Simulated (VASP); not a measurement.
# ScSi2 (P6/mmm) in VASP: notebook

The runs below take ScSi2 through single point, relaxation of cell and atoms, with PBE.

All numbers are computed with VASP 6.6.1; they aren't measurements. Logs are shortened: lines on timing, memory, paths and dates and some standing lists are left out, and cuts for length are marked.

**1. Starting point**

Symmetry: P6/mmm, No. 191, hexagonal system. The conventional cell has a = 4.036 Å, b = 4.036 Å, c = 3.609 Å, α = 90.00°, β = 90.00°, γ = 120.00°. Around Sc (site symmetry 6/mmm) lie 12 Si at 2.95 Å. Around Si (site symmetry -6m2) lie 3 Si at 2.33 Å.

**2. Single point, PBE**

Input file INCAR:

```
SYSTEM = ScSi2
  ALGO = Normal
  EDIFF = 1E-7
  ENCUT = 520
  GGA = PE
  ISIF = 2
  ISMEAR = 0
  LASPH = .True.
  LCHARG = .True.
  LELF = .True.
  LREAL = .False.
  LVHAR = .True.
  LWAVE = .False.
  NBANDS = 16
  NELM = 80
  PREC = Accurate
  SIGMA = 0.1
```

Input file KPOINTS:

```
k-points
0
Gamma
  12 12 12
  0 0 0
```

Input file POSCAR:

```
ScSi2
1.0
    4.0363679131      0.0000000000      0.0000000000
   -2.0181839566      3.4955971518      0.0000000000
    0.0000000000      0.0000000000      3.6092096379
Sc Si
1 2
Direct
    0.0000000000      0.0000000000      0.0000000000
    0.3333333333      0.6666666667      0.5000000000
    0.6666666667      0.3333333333      0.5000000000
```

Potentials or basis: VASP PAW PBE potentials, release 64 (Sc_sv, Si).

Started as:

```bash
$ cat potpaw_PBE.64/Sc_sv/POTCAR potpaw_PBE.64/Si/POTCAR > POTCAR
$ mpirun -np 1 vasp_std > vasp.out
```

OUTCAR:

```text
SYSTEM = ScSi2
   EDIFF = 1E-7
   ENCUT = 520
   GGA = PE
   ISIF = 2
   ISMEAR = 0
   LASPH = .True.
   LREAL = .False.
   NELM = 80
   PREC = Accurate

 ion  position               nearest neighbor table
   1  0.000  0.000  0.000-   2 2.95   3 2.95   2 2.95   3 2.95   3 2.95   3 2.95   2 2.95   2 2.95
                             3 2.95   3 2.95   2 2.95   2 2.95
   2  0.333  0.667  0.500-   3 2.33   3 2.33   3 2.33   1 2.95   1 2.95   1 2.95   1 2.95   1 2.95
                             1 2.95
   3  0.667  0.333  0.500-   2 2.33   2 2.33   2 2.33   1 2.95   1 2.95   1 2.95   1 2.95   1 2.95
                             1 2.95

  LATTYP: Found a hexagonal cell.
 ALAT       =     4.0363679131
 C/A-ratio  =     0.8941726115

  Lattice vectors:

 A1 = (   4.0363679131,   0.0000000000,   0.0000000000)
 A2 = (  -2.0181839566,   3.4955971518,   0.0000000000)
 A3 = (   0.0000000000,   0.0000000000,   3.6092096379)

Analysis of symmetry for initial positions (statically):
=====================================================================
 Subroutine PRICEL returns:
 Original cell was already a primitive cell.

 Routine SETGRP: Setting up the symmetry group for a
 hexagonal supercell.

 Subroutine GETGRP returns: Found 24 space group operations
 (whereof 24 operations were pure point group operations)
 out of a pool of 24 trial point group operations.

The static configuration has the point symmetry D_6h.

Analysis of symmetry for dynamics (positions and initial velocities):
=====================================================================
 Subroutine PRICEL returns:
 Original cell was already a primitive cell.

 Routine SETGRP: Setting up the symmetry group for a
 hexagonal supercell.

 Subroutine GETGRP returns: Found 24 space group operations
 (whereof 24 operations were pure point group operations)
 out of a pool of 24 trial point group operations.

The dynamic configuration has the point symmetry D_6h.

 Subroutine INISYM returns: Found 24 space group operations
 (whereof 24 operations are pure point group operations),
 and found     1 'primitive' translations

----------------------------------------------------------------------------------------

                                     Primitive cell

  volume of cell :      50.9242

  direct lattice vectors                    reciprocal lattice vectors
     4.036367913  0.000000000  0.000000000     0.247747485  0.143037077  0.000000000
    -2.018183957  3.495597152  0.000000000     0.000000000  0.286074155  0.000000000
     0.000000000  0.000000000  3.609209638     0.000000000  0.000000000  0.277068971

  length of vectors
     4.036367913  4.036367913  3.609209638     0.286074155  0.286074155  0.277068971

  position of ions in fractional coordinates (direct lattice)
     0.000000000  0.000000000  0.000000000
     0.333333333  0.666666667  0.500000000
     0.666666667  0.333333333  0.500000000

  ion indices of the primitive-cell ions
   primitive index   ion index
                 1           1
                 2           2
                 3           3

----------------------------------------------------------------------------------------

 KPOINTS: k-points

Automatic generation of k-mesh.
 Grid dimensions read from file:
 generate k-points for:   12   12   12

 Generating k-lattice:

  Cartesian coordinates                     Fractional coordinates (reciprocal lattice)
     0.020645624  0.011919756  0.000000000     0.083333333  0.000000000  0.000000000
     0.000000000  0.023839513  0.000000000     0.000000000  0.083333333  0.000000000
     0.000000000  0.000000000  0.023089081     0.000000000  0.000000000  0.083333333

  Length of vectors
     0.023839513  0.023839513  0.023089081

  Shift w.r.t. Gamma in fractional coordinates (k-lattice)
     0.000000000  0.000000000  0.000000000

 Subroutine IBZKPT returns following result:
 ===========================================

 Found    133 irreducible k-points:

 Following reciprocal coordinates:
            Coordinates               Weight
  0.000000  0.000000  0.000000      1.000000
  0.083333 -0.000000  0.000000      6.000000
  0.166667 -0.000000  0.000000      6.000000
  0.250000 -0.000000  0.000000      6.000000
  0.333333 -0.000000  0.000000      6.000000
  0.416667 -0.000000  0.000000      6.000000
[... 16 lines left out ...]
  0.250000 -0.000000  0.083333     12.000000
  0.333333 -0.000000  0.083333     12.000000
 [... further k-points ...]
   k-points           NKPTS =    133   k-points in BZ     NKDIM =    133   number of bands    NBANDS=     16
   number of dos      NEDOS =    301   number of ions     NIONS =      3
   total plane-waves  NPLWV =  25200
   dimension x,y,z NGX =    30 NGY =   30 NGZ =   28
   dimension x,y,z NGXF=    60 NGYF=   60 NGZF=   56
   ions per type =               1   2
   NGX,Y,Z   is equivalent  to a cutoff of  12.36, 12.36, 12.90 a.u.
   NGXF,Y,Z  is equivalent  to a cutoff of  24.71, 24.71, 25.79 a.u.
 SYSTEM =  ScSi2
   PREC   = accura    normal or accurate (medium, high low for compatibility)
   ISTART =      0    job   : 0-new  1-cont  2-samecut
   ICHARG =      2    charge: 1-file 2-atom 10-const
   ISPIN  =      1    spin polarized calculation?
   LNONCOLLINEAR =      F non collinear calculations
   LSORBIT =      F    spin-orbit coupling
   LASPH  =      T    aspherical Exc in radial PAW
   ENCUT  =  520.0 eV  38.22 Ry    6.18 a.u.   7.50  7.50  6.71*2*pi/ulx,y,z
   NELM   =     80;   NELMIN=  2; NELMDL= -5     # of ELM steps
   EDIFF  = 0.1E-06   stopping-criterion for ELM
   LREAL  =      F    real-space projection
   EDIFFG = 0.1E-05   stopping-criterion for IOM
   NSW    =      0    number of steps for IOM
   IBRION =     -1    ionic relax: 0-MD 1-quasi-New 2-CG
   NFREE  =      0    steps in history (QN), initial steepest desc. (CG)
   ISIF   =      2    stress and relaxation
   ISYM   =      2    0-nonsym 1-usesym 2-fastsym
   POTIM  = 0.5000    time-step for ionic-motion
   TEBEG  =    0.0;   TEEND  =   0.0 temperature during run
   PSTRESS=    0.0 pullay stress
   NELECT =      19.0000    total number of electrons
   NUPDOWN=      -1.0000    fix difference up-down
   EMIN   =  10.00;   EMAX   =-10.00  energy-range for DOS
   EFERMI =   0.00;   METHOD = LEGACY
   ISMEAR =     0;   SIGMA  =   0.10  broadening in eV -4-tet -1-fermi 0-gaus
   EFERMI_NEDOS =   21; number of points for ismear=-14 and -15
   IALGO  =     38    algorithm
   IMIX   =      4    mixing-type and parameters
     AMIX     =   0.40;   BMIX     =  1.00
     AMIX_MAG =   1.60;   BMIX_MAG =  1.00
  volume/ion in A,a.u.               =      16.97       114.55
  Fermi-wavevector in a.u.,A,eV,Ry     =   1.178559  2.227153 18.898507  1.389001
  Thomas-Fermi vector in A             =   2.314886
   LORBIT       =      0    0 simple, 1 ext, 2 COOP (PROOUT), +10 PAW based schemes
   GGA     = PE    functional components
   LHFCALC =     F    Hartree Fock is set to
   AEXX    =    0.0000 exact exchange contribution
   IVDW    =     0    specifies the selected vdW correction
   LEPSILON=     F    determine dielectric tensor
   LRPA    =     F    only Hartree local field effects (RPA)
 non-spin polarized calculation
 Gauss-broadening in eV      SIGMA  =   0.10
  energy-cutoff  :      520.00
  volume of cell :       50.92
 maximum number of plane-waves:      1389
 NGX is ok and might be reduce to    30
   NGX = 15   NGY = 15   NGZ = 13

 number of electron      18.9999998 magnetization

 Free energy of the ion-electron system (eV)
  ---------------------------------------------------
  ext. energy  EPLUGINS =         0.00000000
  ---------------------------------------------------
  free energy    TOTEN  =       -18.22316740 eV

  energy without entropy =      -18.21774079  energy(sigma->0) =      -18.22045409

 E-fermi :   7.8366     XC(G=0): -10.7554

 val. band max:        7.8361098115   @ k =   0.4167   0.0833   0.1667
 cond. band min:       7.8441680748   @ k =   0.0833  -0.0000   0.2500
 fundamental gap:      0.0080582633
 Fermi energy:         7.8366035589

 k-point     1 :       0.0000    0.0000    0.0000
  band No.  band energies     occupation
      1     -41.9508      2.00000
      2     -20.6094      2.00000
      3     -20.6094      2.00000
      4     -20.5412      2.00000
      5      -4.7058      2.00000
      6       4.2006      2.00000
[... 8 lines left out ...]
     15      10.8217      0.00000
     16      10.8217      0.00000

 k-point     2 :       0.0833   -0.0000    0.0000
  band No.  band energies     occupation
      1     -41.9506      2.00000
      2     -20.6126      2.00000
      3     -20.6101      2.00000
      4     -20.5408      2.00000
      5      -4.6234      2.00000
      6       3.5935      2.00000
[... 8 lines left out ...]
     15      10.8938      0.00000
     16      10.9744      0.00000

 k-point     3 :       0.1667   -0.0000    0.0000
  band No.  band energies     occupation
      1     -41.9501      2.00000
      2     -20.6214      2.00000
      3     -20.6122      2.00000
      4     -20.5398      2.00000
      5      -4.3787      2.00000
      6       2.4947      2.00000
[... 8 lines left out ...]
     15      10.9437      0.00000
     16      11.4320      0.00000

 k-point     4 :       0.2500   -0.0000    0.0000
  band No.  band energies     occupation
      1     -41.9494      2.00000
      2     -20.6332      2.00000
      3     -20.6149      2.00000
      4     -20.5383      2.00000
      5      -3.9803      2.00000
      6       1.3525      2.00000
[... 8 lines left out ...]
     15      11.0404      0.00000
     16      12.1832      0.00000

 k-point     5 :       0.3333   -0.0000    0.0000
  band No.  band energies     occupation
      1     -41.9487      2.00000
      2     -20.6451      2.00000
      3     -20.6177      2.00000
      4     -20.5369      2.00000
      5      -3.4453      2.00000
      6       0.2678      2.00000
[... 8 lines left out ...]
     15      12.0723      0.00000
     16      12.3995      0.00000

 k-point     6 :       0.4167   -0.0000    0.0000
  band No.  band energies     occupation
      1     -41.9482      2.00000
      2     -20.6537      2.00000
      3     -20.6197      2.00000
      4     -20.5358      2.00000
      5      -2.8218      2.00000
      6      -0.6903      2.00000
[... 8 lines left out ...]
     15      11.8185      0.00000
     16      12.7252      0.00000

 k-point     7 :       0.5000   -0.0000    0.0000
  band No.  band energies     occupation
      1     -41.9481      2.00000
      2     -20.6569      2.00000
      3     -20.6204      2.00000
      4     -20.5354      2.00000
      5      -2.4012      2.00000
      6      -1.2231      2.00000
[... 8 lines left out ...]
     15      11.4446      0.00000
     16      12.8646      0.00000

 k-point     8 :       0.0833    0.0833    0.0000
  band No.  band energies     occupation
      1     -41.9503      2.00000
      2     -20.6184      2.00000
      3     -20.6117      2.00000
      4     -20.5401      2.00000
      5      -4.4598      2.00000
      6       2.8296      2.00000
[... 8 lines left out ...]
     15      11.0393      0.00000
     16      11.1739      0.00000

 k-point     9 :       0.1667    0.0833    0.0000
  band No.  band energies     occupation
      1     -41.9497      2.00000
      2     -20.6283      2.00000
      3     -20.6145      2.00000
      4     -20.5389      2.00000
      5      -4.1381      2.00000
      6       1.8176      2.00000
[... 8 lines left out ...]
     15      11.0607      0.00000
     16      11.7884      0.00000
[... 172 lines left out ...]
 k-point    19 :       0.3333    0.3333    0.0000
  band No.  band energies     occupation
      1     -41.9477      2.00000
      2     -20.6423      2.00000
      3     -20.6423      2.00000
      4     -20.5347      2.00000
      5      -1.5369      2.00000
      6      -1.5369      2.00000
[... 8 lines left out ...]
     15      12.4974      0.00000
     16      13.1534      0.00000

 k-point    20 :       0.0000    0.0000    0.0833
  band No.  band energies     occupation
      1     -41.9504      2.00000
      2     -20.6087      2.00000
      3     -20.6087      2.00000
      4     -20.5480      2.00000
      5      -4.6440      2.00000
      6       4.2560      2.00000
[... 8 lines left out ...]
     15      10.6370      0.00000
     16      10.6370      0.00000

 k-point    21 :       0.0833   -0.0000    0.0833
  band No.  band energies     occupation
      1     -41.9502      2.00000
      2     -20.6119      2.00000
      3     -20.6094      2.00000
      4     -20.5476      2.00000
      5      -4.5625      2.00000
      6       3.6462      2.00000
[... 8 lines left out ...]
     15      10.6853      0.00000
     16      10.8091      0.00000

 k-point    22 :       0.1667   -0.0000    0.0833
  band No.  band energies     occupation
      1     -41.9497      2.00000
      2     -20.6206      2.00000
      3     -20.6115      2.00000
      4     -20.5464      2.00000
      5      -4.3205      2.00000
      6       2.5429      2.00000
[... 8 lines left out ...]
     15      10.7227      0.00000
     16      11.2981      0.00000

 k-point    23 :       0.2500   -0.0000    0.0833
  band No.  band energies     occupation
      1     -41.9490      2.00000
      2     -20.6324      2.00000
      3     -20.6142      2.00000
      4     -20.5448      2.00000
      5      -3.9263      2.00000
      6       1.3981      2.00000
[... 8 lines left out ...]
     15      11.0543      0.00000
     16      12.0762      0.00000

 k-point    24 :       0.3333   -0.0000    0.0833
  band No.  band energies     occupation
      1     -41.9483      2.00000
      2     -20.6441      2.00000
      3     -20.6170      2.00000
      4     -20.5433      2.00000
      5      -3.3975      2.00000
      6       0.3140      2.00000
[... 8 lines left out ...]
     15      11.8369      0.00000
     16      12.3799      0.00000

 [... further k-points ...]
[... 5 lines left out ...]
  --------------------------------------------------------------------------------------
  -------------------------------------------------------------------------------------
  Total        0.0012395      0.0012395      0.0397357     -0.0000000      0.0000000     -0.0000000
  in kB        0.0389975      0.0389975      1.2501635     -0.0000000      0.0000000     -0.0000000
  external PRESSURE =       0.4427195 kB  Pullay stress =       0.0000000 kB

 VOLUME and BASIS-vectors are now :
 -----------------------------------------------------------------------------
  energy-cutoff  :      520.00
  volume of cell :       50.92
      direct lattice vectors                 reciprocal lattice vectors
     4.036367913  0.000000000  0.000000000     0.247747485  0.143037077  0.000000000
    -2.018183957  3.495597152  0.000000000     0.000000000  0.286074155  0.000000000
     0.000000000  0.000000000  3.609209638     0.000000000  0.000000000  0.277068971

 POSITION                                       TOTAL-FORCE (eV/Angst)
 -----------------------------------------------------------------------------------
      0.00000      0.00000      0.00000         0.000000      0.000000      0.000000
     -0.00000      2.33040      1.80460         0.000000     -0.000000      0.000000
      2.01818      1.16520      1.80460        -0.000000      0.000000     -0.000000
 -----------------------------------------------------------------------------------
    total drift:                                0.000000     -0.000000      0.000000

  FREE ENERGIE OF THE ION-ELECTRON SYSTEM (eV)
  ---------------------------------------------------
  free  energy   TOTEN  =       -18.2231673998 eV

  energy  without entropy=      -18.2177407859  energy(sigma->0) =      -18.22045409
```

It took 62 s on 1 thread of Intel Xeon Platinum 8488C (Sapphire Rapids), shared host; peak memory 0.24 GiB.

Results:

```yaml
Free_energy: -18.2232 eV
Pressure: 0.0 GPa
Band_gap_on_the_k_mesh: none (metal or under the smearing width)
```

Levels at points of the mesh, in eV from the Fermi level:
| k point | band 6 | band 7 | band 8 | band 9 | band 10 | band 11 | band 12 | band 13 |
| --- | --- | --- | --- | --- | --- | --- | --- | --- |
| (0.00, 0.00, 0.00) | -3.64 | -3.64 | -1.55 | -1.26 | -1.13 | 0.65 | 0.65 | 1.70 |
| (0.50, 0.00, 0.00) | -9.06 | -4.29 | -2.75 | -1.58 | 1.22 | 1.61 | 1.79 | 1.88 |
| (0.00, 0.00, 0.50) | -6.51 | -2.40 | -2.40 | -1.36 | -1.36 | 0.21 | 0.21 | 0.38 |
| (0.50, 0.00, 0.50) | -7.81 | -4.49 | -4.08 | -3.54 | -0.43 | 2.06 | 2.29 | 2.95 |

[end of part 1 of 2]
